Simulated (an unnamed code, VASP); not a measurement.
**C (Diamond): VASP beside the unnamed code**

One calculation is typed for both programs; each brings its own data sets. How far apart do they land? The cell is taken from a series of runs on this material, whose earlier steps may have relaxed, scaled, displaced or heated it; both programs get it as it stands.

Method: plane waves, with VASP 6.6.1 beside it; PBE, in the unnamed code.

**1. The starting structure**

Symmetry: I4_1/amd, No. 141, tetragonal system. Conventional cell: a = 2.450 Å, b = 2.450 Å, c = 3.598 Å, α = 90.00°, β = 90.00°, γ = 90.00°. C has 4 C at 1.52 Å nearest.

**2. VASP: zone-centre phonons, PBE, pair 1**

Second derivatives magnify differences that forces hide, and they need a tight electronic threshold.

Lines of VASP's logs that name or quote its potential files are left out.

File INCAR:

```
SYSTEM = C
PREC = Accurate
ENCUT = 600
EDIFF = 1E-08
NELM = 120
ISMEAR = 0
SIGMA = 0.01
LREAL = .FALSE.
ALGO = Normal
GGA = PE
NBANDS = 10
LORBIT = 11
LWAVE = .FALSE.
LCHARG = .FALSE.
ISIF = 2
IBRION = 8
LEPSILON = .TRUE.
LASPH = .TRUE.
GGA_COMPAT = .FALSE.
EFERMI = MIDGAP
KPAR = 2
```

File POSCAR:

```
C
1.0
    0.0000000000      1.7322401324      1.7988856730
    1.7322401324      0.0000000000      1.7988856730
    1.7322401324      1.7322401324      0.0000000000
C
2
Direct
    0.5000000000      0.5000000000      0.5000000000
    0.7500000000      0.7500000000      0.7500000000
```

File KPOINTS:

```
Automatic mesh
0
Gamma
12 12 12
0 0 0
```

The projector-augmented-wave data sets are C (PBE family, release 64).

Run with:

```console
$ mpirun -np 2 vasp_std
```

Numbers of over 12 decimals in the logs are rounded to 6 here.

The log of the run:

```text
[banner, memory and clock lines left out]
running    2 mpi-ranks, on    1 nodes
 distrk:  each k-point on    1 cores,    2 groups
 distr:  one band on    1 cores,    1 groups

 POSCAR found type information on POSCAR C
 POSCAR found :  1 types and       2 ions
 LDA part: xc-table for (Slater+PW92), standard interpolation
 POSCAR, INCAR and KPOINTS ok, starting setup
 FFT: planning ... GRIDC
 FFT: planning ... GRID_SOFT
 FFT: planning ... GRID
 WAVECAR not read
 entering main loop
       N       E                     dE             d eps       ncg     rms          rms(c)
DAV:   1     0.302013568655E+01    0.30201E+01   -0.53533E+03  3380   0.871E+02
DAV:   2    -0.184649949485E+02   -0.21485E+02   -0.20702E+02  4484   0.140E+02
DAV:   3    -0.188442858144E+02   -0.37929E+00   -0.37837E+00  3894   0.149E+01
DAV:   4    -0.188449702988E+02   -0.68448E-03   -0.68445E-03  3540   0.713E-01
DAV:   5    -0.188449710739E+02   -0.77506E-06   -0.77505E-06  3690   0.242E-02    0.589E+00
DAV:   6    -0.182932828565E+02    0.55169E+00   -0.30725E-01  3404   0.420E+00    0.352E+00
DAV:   7    -0.181078437448E+02    0.18544E+00   -0.36581E-01  3576   0.465E+00    0.832E-01
DAV:   8    -0.181096949832E+02   -0.18512E-02   -0.85938E-03  3496   0.761E-01    0.448E-02
DAV:   9    -0.181097225374E+02   -0.27554E-04   -0.65070E-05  3890   0.692E-02    0.243E-02
DAV:  10    -0.181097422249E+02   -0.19687E-04   -0.14741E-05  3440   0.377E-02    0.499E-03
DAV:  11    -0.181097422809E+02   -0.56005E-07   -0.19403E-07  4172   0.444E-03    0.602E-04
DAV:  12    -0.181097422423E+02    0.38575E-07   -0.16462E-08  3474   0.141E-03    0.147E-04
DAV:  13    -0.181097422361E+02    0.62411E-08   -0.31452E-10  1824   0.170E-04
   1 F= -.18109742E+02 E0= -.18109742E+02  d E =0.000000E+00
 Linear response reoptimize wavefunctions to high precision
DAV:   1    -0.181097422385E+02   -0.23982E-08   -0.17724E-11  2102   0.483E-05
DAV:   2    -0.181097422385E+02    0.47748E-11   -0.14974E-13  1710   0.797E-06
 Linear response G [H, r] |phi>, progress :
  Direction:   1
       N       E                     dE             d eps       ncg     rms
RMM:   1    -0.316899781362E+02   -0.31690E+02    0.11787E+00  7545   0.438E+01
RMM:   2    -0.310359262975E+02    0.65405E+00   -0.99022E-01  5161   0.850E+00
RMM:   3    -0.310417571218E+02   -0.58308E-02   -0.33766E-03  5460   0.486E-01
RMM:   4    -0.310418086580E+02   -0.51536E-04    0.12742E-06  5716   0.375E-02
RMM:   5    -0.310418116387E+02   -0.29807E-05    0.38939E-06  5663   0.368E-03
RMM:   6    -0.310418120194E+02   -0.38073E-06    0.52874E-07  5184   0.652E-04
RMM:   7    -0.310418120528E+02   -0.33444E-07    0.15923E-07  4199   0.371E-04
RMM:   8    -0.310418120572E+02   -0.43392E-08    0.17957E-07  4086   0.348E-04
RMM:   9    -0.310418120573E+02   -0.76131E-10    0.10774E-07  3728   0.347E-04
RMM:  10    -0.310418120633E+02   -0.60414E-08    0.97511E-08  3030   0.347E-04
 Linear response G [H, r] |phi>, progress :
  Direction:   2
       N       E                     dE             d eps       ncg     rms
RMM:   1    -0.285433183998E+02   -0.28543E+02    0.30054E+00  7496   0.414E+01
RMM:   2    -0.276540575642E+02    0.88926E+00   -0.73884E-01  5127   0.734E+00
RMM:   3    -0.276566277909E+02   -0.25702E-02   -0.39143E-03  5467   0.423E-01
RMM:   4    -0.276565882503E+02    0.39541E-04   -0.39511E-05  5713   0.335E-02
RMM:   5    -0.276565874646E+02    0.78569E-06   -0.87875E-07  5669   0.320E-03
RMM:   6    -0.276565874272E+02    0.37385E-07   -0.21316E-07  5134   0.552E-04
RMM:   7    -0.276565874250E+02    0.22251E-08   -0.30483E-07  4178   0.305E-04
RMM:   8    -0.276565874134E+02    0.11547E-07   -0.77856E-07  4045   0.288E-04
RMM:   9    -0.276565874140E+02   -0.58395E-09   -0.11930E-07  3714   0.287E-04
RMM:  10    -0.276565874132E+02    0.76032E-09    0.44875E-07  3152   0.287E-04
 Linear response G [H, r] |phi>, progress :
  Direction:   3
       N       E                     dE             d eps       ncg     rms
RMM:   1    -0.290965715980E+02   -0.29097E+02    0.19273E+00  7378   0.419E+01
RMM:   2    -0.293023224538E+02   -0.20575E+00   -0.82111E-01  5107   0.775E+00
RMM:   3    -0.293067976078E+02   -0.44752E-02   -0.38392E-03  5406   0.445E-01
RMM:   4    -0.293067794028E+02    0.18205E-04   -0.38614E-05  5621   0.351E-02
RMM:   5    -0.293067786615E+02    0.74126E-06   -0.11804E-06  5572   0.338E-03
RMM:   6    -0.293067786096E+02    0.51881E-07   -0.32734E-07  5030   0.650E-04
RMM:   7    -0.293067785722E+02    0.37437E-07    0.15357E-07  4019   0.399E-04
RMM:   8    -0.293067785761E+02   -0.39158E-08   -0.57980E-08  3888   0.382E-04
 Linear response to external field (no local field effect), progress :
  Direction:   1
       N       E                     dE             d eps       ncg     rms          rms(c)
RMM:   1    -0.156778832604E+00   -0.15678E+00   -0.56338E-01  7230   0.211E+00
RMM:   2    -0.160026061744E+00   -0.32472E-02   -0.83051E-04  5204   0.237E-01
RMM:   3    -0.160029478583E+00   -0.34168E-05   -0.26208E-06  5228   0.994E-03
RMM:   4    -0.160029495065E+00   -0.16481E-07   -0.10390E-08  5108   0.666E-04
RMM:   5    -0.160029495127E+00   -0.62608E-10    0.16211E-11  3710   0.497E-05
 change of polarisation eV/A/(eV/A) component  1 :     0.320     0.078     0.110
 dielectric tensor                  component  1 :     6.365     1.304     1.846
[...]
RMM:   3    -0.154755313833E+00   -0.28869E-05   -0.20902E-06  5198   0.914E-03
RMM:   4    -0.154755325954E+00   -0.12121E-07   -0.81731E-09  5057   0.611E-04
RMM:   5    -0.154755325994E+00   -0.39862E-10   -0.26665E-10  3575   0.476E-05
 change of polarisation eV/A/(eV/A) component  3 :     0.110    -0.074     0.310
 dielectric tensor                  component  3 :     1.846    -1.236     6.188
 Linear response to external field, progress :
  Direction:   1
       N       E                     dE             d eps       ncg     rms          rms(c)
RMM:   1    -0.138861763719E+00   -0.13886E+00   -0.48903E-01 12432   0.202E+00
RMM:   2    -0.141720345833E+00   -0.28586E-02   -0.72166E-04  8910   0.224E-01    0.662E-01
RMM:   3    -0.141140873360E+00    0.57947E-03   -0.64218E-04  8959   0.200E-01    0.394E-01
RMM:   4    -0.147985867751E+00   -0.68450E-02   -0.94841E-04  8913   0.252E-01    0.406E-02
RMM:   5    -0.148757641216E+00   -0.77177E-03   -0.16147E-05  9057   0.325E-02    0.333E-03
RMM:   6    -0.148781117184E+00   -0.23476E-04   -0.97529E-08  9414   0.300E-03    0.185E-03
RMM:   7    -0.148797099896E+00   -0.15983E-04   -0.89297E-08  9171   0.302E-03    0.117E-04
RMM:   8    -0.148797320858E+00   -0.22096E-06   -0.12968E-10  8458   0.106E-04    0.349E-05
RMM:   9    -0.148797384184E+00   -0.63325E-07   -0.28755E-11  7304   0.713E-05    0.173E-06
 change of polarisation eV/A/(eV/A) component  1 :     0.277     0.036     0.091
 dielectric tensor                  component  1 :     5.649     0.607     1.524
 Linear response to external field, progress :
  Direction:   2
       N       E                     dE             d eps       ncg     rms          rms(c)
RMM:   1    -0.138861758624E+00   -0.13886E+00   -0.48903E-01 12432   0.202E+00
RMM:   2    -0.141720340643E+00   -0.28586E-02   -0.72169E-04  8910   0.224E-01    0.662E-01
RMM:   3    -0.141142233321E+00    0.57811E-03   -0.64226E-04  8958   0.200E-01    0.394E-01
RMM:   4    -0.147986206508E+00   -0.68440E-02   -0.94837E-04  8909   0.252E-01    0.406E-02
RMM:   5    -0.148757312488E+00   -0.77111E-03   -0.16174E-05  9056   0.325E-02    0.332E-03
RMM:   6    -0.148781133220E+00   -0.23821E-04   -0.97152E-08  9412   0.300E-03    0.185E-03
RMM:   7    -0.148797095984E+00   -0.15963E-04   -0.89319E-08  9158   0.302E-03    0.117E-04
RMM:   8    -0.148797313665E+00   -0.21768E-06   -0.12194E-10  8458   0.106E-04    0.349E-05
RMM:   9    -0.148797378366E+00   -0.64701E-07   -0.24258E-11  7304   0.709E-05    0.173E-06
 change of polarisation eV/A/(eV/A) component  2 :     0.036     0.277     0.000
 dielectric tensor                  component  2 :     0.608     5.649     0.002
 Linear response to external field, progress :
  Direction:   3
       N       E                     dE             d eps       ncg     rms          rms(c)
RMM:   1    -0.151681220152E+00   -0.15168E+00   -0.56754E-01  7144   0.208E+00
RMM:   2    -0.154752426976E+00   -0.30712E-02   -0.75363E-04  5157   0.228E-01    0.707E-01
RMM:   3    -0.154165224725E+00    0.58720E-03   -0.62711E-04  5167   0.199E-01    0.420E-01
RMM:   4    -0.161814681012E+00   -0.76495E-02   -0.97156E-04  5163   0.256E-01    0.369E-02
RMM:   5    -0.162491503594E+00   -0.67682E-03   -0.15162E-05  5229   0.313E-02    0.324E-03
RMM:   6    -0.162515007705E+00   -0.23504E-04   -0.95936E-08  5426   0.295E-03    0.180E-03
RMM:   7    -0.162528774098E+00   -0.13766E-04   -0.85433E-08  5292   0.293E-03    0.125E-04
RMM:   8    -0.162529131432E+00   -0.35733E-06   -0.25914E-10  4822   0.111E-04    0.370E-05
RMM:   9    -0.162529123580E+00    0.78512E-08   -0.16922E-10  4168   0.747E-05    0.173E-06
 change of polarisation eV/A/(eV/A) component  3 :     0.109    -0.073     0.303
 dielectric tensor                  component  3 :     1.824    -1.220     6.075
 Linear response DOF=           2
 Linear response progress:
  Degree of freedom:   1/  2
       N       E                     dE             d eps       ncg     rms          rms(c)
RMM:   1    -0.122346119579E+00   -0.12235E+00   -0.26806E-02 23319   0.207E+00
RMM:   2    -0.112186751946E+00    0.10159E-01   -0.21086E-03 14542   0.388E-01    0.187E-01
RMM:   3    -0.112414494853E+00   -0.22774E-03   -0.17649E-04 14361   0.109E-01    0.103E-01
RMM:   4    -0.113270606126E+00   -0.85611E-03   -0.21248E-04 14283   0.116E-01    0.142E-02
RMM:   5    -0.113222538718E+00    0.48067E-04   -0.31241E-06 15613   0.159E-02    0.111E-03
RMM:   6    -0.113221709504E+00    0.82921E-06    0.98123E-09 15625   0.105E-03    0.547E-04
RMM:   7    -0.113217857162E+00    0.38523E-05   -0.27275E-10 15950   0.591E-04    0.842E-05
RMM:   8    -0.113217827016E+00    0.30146E-07   -0.63936E-09 16382   0.110E-04    0.152E-05
RMM:   9    -0.113217623912E+00    0.20310E-06   -0.89302E-09 16569   0.458E-05    0.368E-06
RMM:  10    -0.113217628862E+00   -0.49499E-08   -0.11076E-08 14936   0.296E-05    0.442E-07
 first order change of Fermi-energy   0.55995E-05
 force on displaced ion       1 direction 1 : -41.381   0.000   0.000
 Born effective charge ion    1 direction 1 :   0.000   0.000   0.000
 Linear response progress:
  Degree of freedom:   2/  2
       N       E                     dE             d eps       ncg     rms          rms(c)
RMM:   1    -0.121182562092E+00   -0.12118E+00   -0.96623E-03 13368   0.208E+00
RMM:   2    -0.112310763533E+00    0.88718E-02   -0.28799E-03  8564   0.391E-01    0.194E-01
RMM:   3    -0.112444691105E+00   -0.13393E-03   -0.21539E-04  8403   0.115E-01    0.106E-01
RMM:   4    -0.113316480668E+00   -0.87179E-03   -0.25500E-04  8345   0.122E-01    0.142E-02
RMM:   5    -0.113260697779E+00    0.55783E-04   -0.55428E-06  9101   0.155E-02    0.114E-03
RMM:   6    -0.113260165977E+00    0.53180E-06   -0.46284E-08  9120   0.974E-04    0.629E-04
RMM:   7    -0.113256409251E+00    0.37567E-05   -0.81452E-10  9312   0.517E-04    0.495E-05
RMM:   8    -0.113256636906E+00   -0.22766E-06   -0.95230E-09  9565   0.792E-05    0.159E-05
RMM:   9    -0.113256446211E+00    0.19070E-06   -0.14919E-08  9593   0.463E-05    0.353E-06
RMM:  10    -0.113256460205E+00   -0.13994E-07   -0.12269E-08  8808   0.261E-05    0.128E-06
RMM:  11    -0.113256457923E+00    0.22824E-08   -0.15799E-08  8168   0.253E-05    0.882E-08
 first order change of Fermi-energy  -0.80989E+01
 force on displaced ion       1 direction 3 :   0.000   0.000 -40.073
 Born effective charge ion    1 direction 3 :   0.000   0.000  -0.000
 Born effective charges drift removed
 Linear response finished
```

Parts of OUTCAR (step 2):

```text
ion  position               nearest neighbor table
   1  0.500  0.500  0.500-   2 1.52   2 1.52   2 1.52   2 1.52
   2  0.750  0.750  0.750-   1 1.52   1 1.52   1 1.52   1 1.52

  LATTYP: Found a body centered tetragonal cell.
 ALAT       =     2.4497574885
 C/A-ratio  =     1.4686234710

 Subroutine GETGRP returns: Found 16 space group operations
 (whereof  8 operations were pure point group operations)

The static configuration has the point symmetry D_2d.
 The point group associated with its full space group is D_4h.

 Found    163 irreducible k-points:

   k-points           NKPTS =    163   k-points in BZ     NKDIM =    163   number of bands    NBANDS=     10

   dimension x,y,z NGX =    20 NGY =   20 NGZ =   20
   dimension x,y,z NGXF=    40 NGYF=   40 NGZF=   40

   ENCUT  =  600.0 eV  44.10 Ry    6.64 a.u.   4.99  4.99  4.89*2*pi/ulx,y,z

   NELECT =       8.0000    total number of electrons

 k-points in reciprocal lattice and weights: Automatic mesh
   0.00000000  0.00000000  0.00000000       0.001
   0.08333333  0.00000000  0.00000000       0.005
   0.16666667  0.00000000  0.00000000       0.005
   0.25000000  0.00000000  0.00000000       0.005
   0.33333333  0.00000000  0.00000000       0.005
   0.41666667  0.00000000  0.00000000       0.005
   0.50000000  0.00000000  0.00000000       0.002
   0.08333333  0.08333333  0.00000000       0.001
   0.16666667  0.08333333  0.00000000       0.005
[...]
-0.33333333  0.16666667  0.50000000       0.002
  -0.25000000  0.25000000  0.50000000       0.001

 average (electrostatic) potential at core
       1 -44.6645       2 -44.6645

  Total        2.5997207      2.5997207      0.0078634      0.0000000     -0.0000000      0.0000000
  in kB      385.8224819    385.8224819      1.1669959      0.0000000     -0.0000000      0.0000000
  external PRESSURE =     257.6039866 kB  Pullay stress =       0.0000000 kB

  energy-cutoff  :      600.00
  volume of cell :       10.80
      direct lattice vectors                 reciprocal lattice vectors
     0.000000000  1.732240132  1.798885673    -0.288643584  0.288643584  0.277949848
     1.732240132  0.000000000  1.798885673     0.288643584 -0.288643584  0.277949848
     1.732240132  1.732240132  0.000000000     0.288643584  0.288643584 -0.277949848

 POSITION                                       TOTAL-FORCE (eV/Angst)
 -----------------------------------------------------------------------------------
      1.73224      1.73224      1.79889         0.000000      0.000000      0.000000
      2.59836      2.59836      2.69833        -0.000000     -0.000000      0.000000
 -----------------------------------------------------------------------------------
    total drift:                                0.000000     -0.000000      0.000000

 MACROSCOPIC STATIC DIELECTRIC TENSOR (including local field effects in DFT)
 ------------------------------------------------------
           5.649385     0.000000     0.000000
           0.000000     5.649385     0.000000
           0.000000    -0.000000     6.075270
 ------------------------------------------------------

 PIEZOELECTRIC TENSOR (including local field effects)  for field in x, y, z        (C/m^2)
          XX          YY          ZZ          XY          YZ          ZX
  --------------------------------------------------------------------------------
  x     0.00000     0.00000    -0.00000     0.00000     0.00000     0.00000
  y    -0.00000     0.00000     0.00000     0.00000     0.00000     0.00000
  z     0.00000     0.00000     0.00000     0.00000     0.00000     0.00000

 BORN EFFECTIVE CHARGES (including local field effects) (in |e|, cummulative output)
 ---------------------------------------------------------------------------------
 ion    1
    1     0.00000     0.00000     0.00000
    2     0.00000     0.00000     0.00000
    3     0.00000     0.00000     0.00000
 ion    2
    1     0.00000     0.00000     0.00000
    2     0.00000     0.00000     0.00000
    3     0.00000     0.00000     0.00000

 Eigenvectors and eigenvalues of the dynamical matrix
 ----------------------------------------------------

   1 f  =   41.036973 THz   257.842903 2PiTHz 1368.846063 cm-1   169.715205 meV
             X         Y         Z           dx          dy          dz
      1.732240  1.732240  1.798886     0.000000   -0.707107    0.000000
      2.598360  2.598360  2.698329     0.000000    0.707107    0.000000

   2 f  =   41.036973 THz   257.842903 2PiTHz 1368.846063 cm-1   169.715205 meV
             X         Y         Z           dx          dy          dz
      1.732240  1.732240  1.798886    -0.707107    0.000000    0.000000
      2.598360  2.598360  2.698329     0.707107    0.000000    0.000000

   3 f  =   40.383206 THz   253.735164 2PiTHz 1347.038746 cm-1   167.011444 meV
             X         Y         Z           dx          dy          dz
      1.732240  1.732240  1.798886     0.000000    0.000000   -0.707107
      2.598360  2.598360  2.698329     0.000000    0.000000    0.707107

   4 f  =    0.000000 THz     0.000000 2PiTHz    0.000000 cm-1     0.000000 meV
             X         Y         Z           dx          dy          dz
      1.732240  1.732240  1.798886     0.707107    0.000000    0.000000
      2.598360  2.598360  2.698329     0.707107    0.000000    0.000000

   5 f  =    0.000000 THz     0.000000 2PiTHz    0.000000 cm-1     0.000000 meV
             X         Y         Z           dx          dy          dz
      1.732240  1.732240  1.798886     0.000000    0.707107    0.000000
      2.598360  2.598360  2.698329     0.000000    0.707107    0.000000

   6 f  =    0.000000 THz     0.000000 2PiTHz    0.000000 cm-1     0.000000 meV
             X         Y         Z           dx          dy          dz
      1.732240  1.732240  1.798886     0.000000    0.000000    0.707107
      2.598360  2.598360  2.698329     0.000000    0.000000    0.707107

 MACROSCOPIC STATIC DIELECTRIC TENSOR IONIC CONTRIBUTION
 ------------------------------------------------------
           0.000000     0.000000     0.000000
           0.000000     0.000000     0.000000
           0.000000     0.000000     0.000000
 ------------------------------------------------------

 ELASTIC MODULI CONTR FROM IONIC RELAXATION (kBar)
 Direction    XX          YY          ZZ          XY          YZ          ZX
 --------------------------------------------------------------------------------
 XX           0.0000      0.0000      0.0000      0.0000      0.0000      0.0000
 YY           0.0000      0.0000      0.0000      0.0000      0.0000      0.0000
 ZZ           0.0000      0.0000      0.0000      0.0000      0.0000      0.0000
 XY           0.0000      0.0000      0.0000   -104.7098     -0.0000      0.0000
 YZ           0.0000      0.0000      0.0000     -0.0000   -122.6320      0.0000
 ZX           0.0000      0.0000      0.0000      0.0000      0.0000   -131.5980
 --------------------------------------------------------------------------------

 PIEZOELECTRIC TENSOR IONIC CONTR  for field in x, y, z        (C/m^2)
          XX          YY          ZZ          XY          YZ          ZX
  --------------------------------------------------------------------------------
  x     0.00000     0.00000     0.00000     0.00000     0.00000     0.00000
  y     0.00000     0.00000     0.00000     0.00000     0.00000     0.00000
  z     0.00000     0.00000     0.00000     0.00000     0.00000     0.00000
```

Energies printed during the response cycles are not total energies of the cell.

[end of part 1 of 3]

[Lines on the potential files, build, host, timing and source positions are cut from VASP's logs without a mark.]

[Logs are printed without paths, hosts, clocks, repeated set-up lines and the standing remarks that a program may print on its own settings, such as how far it seeks lower states.]

[Hosts, paths, dates, database ids (printed as entryN), source tags and the programs' standing remarks are cut or masked in the printed files.]

[VASP runs that did not converge can be left out without a line of their own.]
